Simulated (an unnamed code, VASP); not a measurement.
# HfS2 in two plane-wave programs, part 2 of 2

One calculation is typed for both programs; each brings its own data sets. How far apart do they land? The cell is taken from a series of runs on this material, whose earlier steps may have relaxed, scaled, displaced or heated it; both programs get it as it stands.

VASP 6.6.1 and the unnamed code.

So far: Set-up; the unnamed code: zone-centre phonons, PBE with D3(BJ).

**3. VASP: zone-centre phonons, PBE with D3(BJ)**

Level of this step: PBE with D3(BJ); plane waves and PAW (S, Hf_pv) (VASP).

The same cell, functional and mesh now go to VASP, with its own data sets.

Lines of VASP's logs that name or quote its potential files are left out.

The input, INCAR:

```
SYSTEM = HfS2
PREC = Accurate
ENCUT = 500
EDIFF = 1E-08
NELM = 120
ISMEAR = 0
SIGMA = 0.01
LREAL = .FALSE.
ALGO = Normal
GGA = PE
IVDW = 12
NBANDS = 17
LASPH = .TRUE.
LORBIT = 11
LWAVE = .FALSE.
LCHARG = .FALSE.
ISIF = 2
IBRION = 6
NFREE = 2
POTIM = 0.015
NSW = 1
GGA_COMPAT = .FALSE.
EFERMI = MIDGAP
KPAR = 2
```

The input, POSCAR:

```
HfS2
1.0
    3.6075198141      0.0000000000      0.0000000000
   -1.8037599070      3.1242038036      0.0000000000
    0.0000000000      0.0000000000      5.7104334879
S Hf
2 1
Direct
    0.6666666668      0.3333333332      0.7454570599
    0.3333333332      0.6666666668      0.2545429401
    0.0000000000      0.0000000000      0.0000000000
```

The input, KPOINTS:

```
Automatic mesh
0
Gamma
12 12 8
0 0 0
```

PAW data sets: S and Hf_pv (PBE family, release 64).

The run is started by

```console
> mpirun -np 2 vasp_std
```

Numbers of over 12 decimals in the logs are rounded to 6 here.

Output:

```text
[banner, memory and clock lines left out]
running    2 mpi-ranks, on    1 nodes
 distrk:  each k-point on    1 cores,    2 groups
 distr:  one band on    1 cores,    1 groups

 POSCAR found type information on POSCAR S Hf
 POSCAR found :  2 types and       3 ions
 LDA part: xc-table for (Slater+PW92), standard interpolation
 POSCAR, INCAR and KPOINTS ok, starting setup
 FFT: planning ... GRIDC
 FFT: planning ... GRID_SOFT
 FFT: planning ... GRID
 WAVECAR not read
 entering main loop
       N       E                     dE             d eps       ncg     rms          rms(c)
DAV:   1     0.879974151791E+02    0.87997E+02   -0.10798E+04  4462   0.112E+03
DAV:   2    -0.196465722308E+02   -0.10764E+03   -0.10467E+03  5853   0.238E+02
DAV:   3    -0.245608476533E+02   -0.49143E+01   -0.48996E+01  5915   0.448E+01
DAV:   4    -0.246180523999E+02   -0.57205E-01   -0.57174E-01  6224   0.559E+00
DAV:   5    -0.246191793165E+02   -0.11269E-02   -0.11267E-02  6252   0.729E-01    0.500E+01
DAV:   6    -0.229504050676E+02    0.16688E+01   -0.46997E+00  5179   0.105E+01    0.371E+01
DAV:   7    -0.229087250384E+02    0.41680E-01   -0.16174E+00  6095   0.741E+00    0.343E+00
DAV:   8    -0.228565550040E+02    0.52170E-01   -0.23727E-01  5414   0.284E+00    0.180E+00
DAV:   9    -0.228529182319E+02    0.36368E-02   -0.27959E-02  5867   0.989E-01    0.665E-01
DAV:  10    -0.228530639181E+02   -0.14569E-03   -0.30204E-03  5558   0.299E-01    0.341E-01
DAV:  11    -0.228531268361E+02   -0.62918E-04   -0.15887E-04  5897   0.858E-02    0.218E-01
DAV:  12    -0.228531162397E+02    0.10596E-04   -0.42542E-05  5455   0.352E-02    0.307E-02
DAV:  13    -0.228531177568E+02   -0.15171E-05   -0.52594E-06  6087   0.135E-02    0.398E-03
DAV:  14    -0.228531179291E+02   -0.17224E-06   -0.44635E-07  5691   0.396E-03    0.391E-03
DAV:  15    -0.228531179585E+02   -0.29403E-07   -0.41996E-08  6133   0.117E-03    0.153E-03
DAV:  16    -0.228531179869E+02   -0.28415E-07   -0.20245E-08  4870   0.810E-04    0.552E-04
DAV:  17    -0.228531179758E+02    0.11064E-07   -0.59682E-10  3033   0.144E-04    0.711E-04
DAV:  18    -0.228531179730E+02    0.28015E-08   -0.24861E-10  2641   0.864E-05
   1 F= -.23886262E+02 E0= -.23886262E+02  d E =0.000000E+00
[... from here on, the cycles between the ionic steps are left out ...]
   2 F= -.23885715E+02 E0= -.23885715E+02  d E =0.000000E+00
   3 F= -.23885715E+02 E0= -.23885715E+02  d E =0.000000E+00
   4 F= -.23886093E+02 E0= -.23886093E+02  d E =0.000000E+00
   5 F= -.23884066E+02 E0= -.23884066E+02  d E =0.000000E+00
   6 F= -.23885826E+02 E0= -.23885826E+02  d E =0.000000E+00
   7 F= -.23885826E+02 E0= -.23885826E+02  d E =0.000000E+00
   8 F= -.23884460E+02 E0= -.23884460E+02  d E =0.000000E+00
 Finite differences progress:
  Degree of freedom:   4/  4
  Displacement:        1/  2
  Total:               7/  8
 bond charge predicted
       N       E                     dE             d eps       ncg     rms          rms(c)
DAV:   1    -0.228385683821E+02    0.12747E-01   -0.25965E+00  4460   0.125E+01    0.966E-01
DAV:   2    -0.228513891887E+02   -0.12821E-01   -0.15004E-01  5425   0.267E+00    0.423E-01
DAV:   3    -0.228514163990E+02   -0.27210E-04   -0.21906E-03  5889   0.388E-01    0.239E-01
DAV:   4    -0.228513240511E+02    0.92348E-04   -0.31514E-04  6286   0.104E-01    0.132E-01
DAV:   5    -0.228513130525E+02    0.10999E-04   -0.10128E-04  5575   0.713E-02    0.683E-02
DAV:   6    -0.228513147320E+02   -0.16795E-05   -0.87510E-06  6073   0.211E-02    0.387E-02
DAV:   7    -0.228513157154E+02   -0.98335E-06   -0.98146E-06  4852   0.162E-02    0.173E-02
DAV:   8    -0.228513153173E+02    0.39813E-06   -0.14358E-06  4902   0.678E-03    0.802E-03
DAV:   9    -0.228513153321E+02   -0.14826E-07   -0.34362E-07  5608   0.306E-03    0.268E-03
DAV:  10    -0.228513153398E+02   -0.76682E-08   -0.10707E-08  3826   0.679E-04
   9 F= -.23884460E+02 E0= -.23884460E+02  d E =0.000000E+00
 Finite differences progress:
  Degree of freedom:   4/  4
  Displacement:        2/  2
  Total:               8/  8
```

Hardware: 2 MPI ranks of Intel Xeon 6975P-C (Granite Rapids), shared host.

From OUTCAR (step 3):

```text
ion  position               nearest neighbor table
   1  0.667  0.333  0.745-   3 2.54   3 2.54   3 2.54
   2  0.333  0.667  0.255-   3 2.54   3 2.54   3 2.54
   3  0.000  0.000  0.000-   1 2.54   2 2.54   2 2.54   1 2.54   1 2.54   2 2.54

  LATTYP: Found a hexagonal cell.
 ALAT       =     3.6075198141
 C/A-ratio  =     1.5829250516

 Subroutine GETGRP returns: Found 12 space group operations
 (whereof 12 operations were pure point group operations)

The static configuration has the point symmetry D_3d.

 Found    131 irreducible k-points:

   k-points           NKPTS =    131   k-points in BZ     NKDIM =    131   number of bands    NBANDS=     17

   dimension x,y,z NGX =    28 NGY =   28 NGZ =   42
   dimension x,y,z NGXF=    56 NGYF=   56 NGZF=   84

   ENCUT  =  500.0 eV  36.75 Ry    6.06 a.u.   6.58  6.58 10.41*2*pi/ulx,y,z

   NELECT =      22.0000    total number of electrons

 k-points in reciprocal lattice and weights: Automatic mesh
   0.00000000  0.00000000  0.00000000       0.001
   0.08333333  0.00000000  0.00000000       0.005
   0.16666667  0.00000000  0.00000000       0.005
   0.25000000  0.00000000  0.00000000       0.005
   0.33333333  0.00000000  0.00000000       0.005
   0.41666667  0.00000000  0.00000000       0.005
   0.50000000  0.00000000  0.00000000       0.003
   0.08333333  0.08333333  0.00000000       0.005
   0.16666667  0.08333333  0.00000000       0.010
[...]
0.33333333  0.25000000  0.50000000       0.010
   0.33333333  0.33333333  0.50000000       0.002

 Edisp (eV)   -1.03315

 average (electrostatic) potential at core
       1 -86.8750       2 -86.8062       3 -38.8140

 E-fermi :   4.2805

 k-point     1 :       0.0000    0.0000    0.0000
  band No.  band energies     occupation
    ...
      7       0.9156      2.00000
      8       0.9156      2.00000
      9       3.6360      2.00000
     10       3.6360      2.00000
     11       3.8693      2.00000
     12       5.6845      0.00000
     13       5.6845      0.00000
     14       6.2457      0.00000
     15       8.9742      0.00000
     16       8.9742      0.00000
    ...

 k-point     2 :       0.0833    0.0000    0.0000
  band No.  band energies     occupation
    ...
      7       0.8240      2.00000
      8       0.9588      2.00000
      9       3.0926      2.00000
     10       3.4230      2.00000
     11       3.8468      2.00000
     12       5.7059      0.00000
     13       5.9312      0.00000
     14       6.3699      0.00000
     15       8.7013      0.00000
     16       8.9731      0.00000
    ...

 k-point     3 :       0.1667    0.0000    0.0000
  band No.  band energies     occupation
    ...
      7       0.6337      2.00000
      8       1.0685      2.00000
      9       2.0154      2.00000
     10       3.0085      2.00000
     11       3.6504      2.00000
     12       5.5323      0.00000
     13       6.4238      0.00000
     14       6.7065      0.00000
     15       8.7798      0.00000
     16       9.0557      0.00000
    ...

 Edisp (eV)   -1.03315

  Total      -0.25088    -0.25088    -0.03237    -0.00000     0.00000    -0.00000
  in kB      -6.24535    -6.24535    -0.80594    -0.00000     0.00000    -0.00000
  external pressure =       -4.43 kB  Pullay stress =        0.00 kB

  energy-cutoff  :      500.00
  volume of cell :       64.36
      direct lattice vectors                 reciprocal lattice vectors
     3.607519814  0.000000000  0.000000000     0.277198755  0.160040776  0.000000000
    -1.803759907  3.124203804  0.000000000     0.000000000  0.320081551  0.000000000
     0.000000000  0.000000000  5.710433488     0.000000000  0.000000000  0.175118054

 POSITION                                       TOTAL-FORCE (eV/Angst)
 -----------------------------------------------------------------------------------
      1.80376      1.04140      4.25688        -0.000000     -0.000000     -0.053678
     -0.00000      2.08280      1.45355         0.000000     -0.000000     -0.187588
      0.00000      0.00000     -0.01500        -0.000000      0.000000      0.241266
 -----------------------------------------------------------------------------------
    total drift:                                0.000001      0.000000      0.000393

  FREE ENERGIE OF THE ION-ELECTRON SYSTEM (eV)
  ---------------------------------------------------
  free  energy   TOTEN  =       -23.8844603617 eV

  energy  without entropy=      -23.8844603617  energy(sigma->0) =      -23.88446036

 Eigenvectors and eigenvalues of the dynamical matrix
 ----------------------------------------------------

   1 f  =    9.972793 THz    62.660907 2PiTHz  332.656570 cm-1    41.244140 meV
             X         Y         Z           dx          dy          dz
      1.803760  1.041401  4.256883    -0.000000    0.000000    0.707107
     -0.000000  2.082803  1.453551     0.000000    0.000000   -0.707107
      0.000000  0.000000  0.000000     0.000000    0.000000   -0.000000

   2 f  =    9.124217 THz    57.329147 2PiTHz  304.351121 cm-1    37.734713 meV
             X         Y         Z           dx          dy          dz
      1.803760  1.041401  4.256883     0.000000    0.000000   -0.606424
     -0.000000  2.082803  1.453551     0.000000    0.000000   -0.606424
      0.000000  0.000000  0.000000    -0.000000   -0.000000    0.514296

   3 f  =    7.718807 THz    48.498694 2PiTHz  257.471685 cm-1    31.922406 meV
             X         Y         Z           dx          dy          dz
      1.803760  1.041401  4.256883    -0.670537   -0.224454   -0.000000
     -0.000000  2.082803  1.453551     0.670537    0.224454    0.000000
      0.000000  0.000000  0.000000    -0.000000    0.000000    0.000000

   4 f  =    7.718807 THz    48.498694 2PiTHz  257.471685 cm-1    31.922406 meV
             X         Y         Z           dx          dy          dz
      1.803760  1.041401  4.256883    -0.224454    0.670537   -0.000000
     -0.000000  2.082803  1.453551     0.224454   -0.670537    0.000000
      0.000000  0.000000  0.000000    -0.000000   -0.000000   -0.000000

   5 f  =    4.507763 THz    28.323107 2PiTHz  150.362773 cm-1    18.642599 meV
             X         Y         Z           dx          dy          dz
      1.803760  1.041401  4.256883    -0.574933   -0.192452    0.000000
     -0.000000  2.082803  1.453551    -0.574933   -0.192452    0.000000
      0.000000  0.000000  0.000000     0.488000    0.163352    0.000000

   6 f  =    4.507763 THz    28.323107 2PiTHz  150.362773 cm-1    18.642599 meV
             X         Y         Z           dx          dy          dz
      1.803760  1.041401  4.256883    -0.192452    0.574933   -0.000000
     -0.000000  2.082803  1.453551    -0.192452    0.574933   -0.000000
      0.000000  0.000000  0.000000     0.163352   -0.488000   -0.000000

   7 f/i=    0.001775 THz     0.011151 2PiTHz    0.059197 cm-1     0.007339 meV
             X         Y         Z           dx          dy          dz
      1.803760  1.041401  4.256883    -0.000000    0.000000    0.363662
     -0.000000  2.082803  1.453551    -0.000000    0.000000    0.363662
      0.000000  0.000000  0.000000    -0.000000    0.000000    0.857613

   8 f/i=    0.002548 THz     0.016012 2PiTHz    0.085005 cm-1     0.010539 meV
             X         Y         Z           dx          dy          dz
      1.803760  1.041401  4.256883     0.091514    0.352192   -0.000000
     -0.000000  2.082803  1.453551     0.091514    0.352192   -0.000000
      0.000000  0.000000  0.000000     0.215633    0.829864   -0.000000

   9 f/i=    0.002548 THz     0.016012 2PiTHz    0.085005 cm-1     0.010539 meV
             X         Y         Z           dx          dy          dz
      1.803760  1.041401  4.256883     0.352192   -0.091514    0.000000
     -0.000000  2.082803  1.453551     0.352192   -0.091514    0.000000
      0.000000  0.000000  0.000000     0.829864   -0.215633    0.000000

 ELASTIC MODULI CONTR FROM IONIC RELAXATION (kBar)
 Direction    XX          YY          ZZ          XY          YZ          ZX
 --------------------------------------------------------------------------------
 XX        -465.1437   -305.1221   -611.5167     -0.0000    241.9332      0.0000
 YY        -305.1221   -465.1437   -611.5167     -0.0000   -241.9332     -0.0000
 ZZ        -611.5167   -611.5167   -970.9704     -0.0000     -0.0000     -0.0000
 XY          -0.0000     -0.0000     -0.0000    -80.0108     -0.0000    241.9330
 YZ         241.9332   -241.9332     -0.0000     -0.0000   -731.5471     -0.0000
 ZX           0.0000     -0.0000     -0.0000    241.9330     -0.0000   -731.5459
 --------------------------------------------------------------------------------

 total charge
# of ion       s       p       d       tot
------------------------------------------
    1        1.343   2.430   0.000   3.773
    2        1.343   2.430   0.000   3.773
    3        0.312   6.533   1.450   8.295
--------------------------------------------------
tot          2.998  11.392   1.450  15.840

[... 3 further parts left out ...]
```

Levels, forces or a CONTCAR printed for this step are those of its last displaced cell, not of the structure at rest.

**4. Comparison**

Known differences besides the potentials themselves: fixed occupations in the unnamed code, narrow Gaussian smearing in VASP; the data sets hold 38 valence electrons in the unnamed code (on its PAW soft_1 files) and 22 in VASP; the cutoff is 420 eV in the unnamed code and 500 eV in VASP; the unnamed code takes the dispersion share of the force constants at frozen C6 weights, VASP differentiates the full forces; VASP uses finite displacements, the unnamed code perturbation theory. Total energies have different zeros and are not compared.

The two programs side by side:

```
                  quantity  unnamed  VASP  difference
optical mode 1 to 2 (cm⁻¹)   152.4  150.4     +1.37 %
optical mode 3 to 4 (cm⁻¹)   258.3  257.5     +0.33 %
     optical mode 5 (cm⁻¹)   303.9  304.4     -0.14 %
     optical mode 6 (cm⁻¹)   332.5  332.7     -0.05 %
```

Modes are paired by rising frequency, not by their patterns, so a pair may set unlike modes beside each other; they are those without the splitting of longitudinal modes.

**5. What came out**

* r.m.s. difference of the optical zone-centre modes, each program's sorted by frequency (zone-centre phonons, PBE with D3(BJ)): 1.3 cm⁻¹
* difference in optical mode 1 to 2 (zone-centre phonons, PBE with D3(BJ)): +1.4 %

In words: The r.m.s. difference of the optical zone-centre modes, each program's sorted by frequency is 1.3 cm⁻¹ (zone-centre phonons, PBE with D3(BJ)). The data sets hold unlike numbers of valence electrons (38 in the unnamed code and 22 in VASP), so part of the differences may come from the potentials. Among the rows given in per cent, the largest difference of the zone-centre phonons, PBE with D3(BJ) pair is in optical mode 1 to 2, +1.4 %. How closely two codes agree says nothing of how well the functional describes the real material.

[Lines on the potential files, build, host, timing and source positions are cut from VASP's logs without a mark.]

[Logs are printed without paths, hosts, clocks, repeated set-up lines and the standing remarks that a program may print on its own settings, such as how far it seeks lower states.]

[Hosts, paths, dates, database ids (printed as entryN), source tags and the programs' standing remarks are cut or masked in the printed files.]

[VASP runs that did not converge can be left out without a line of their own.]
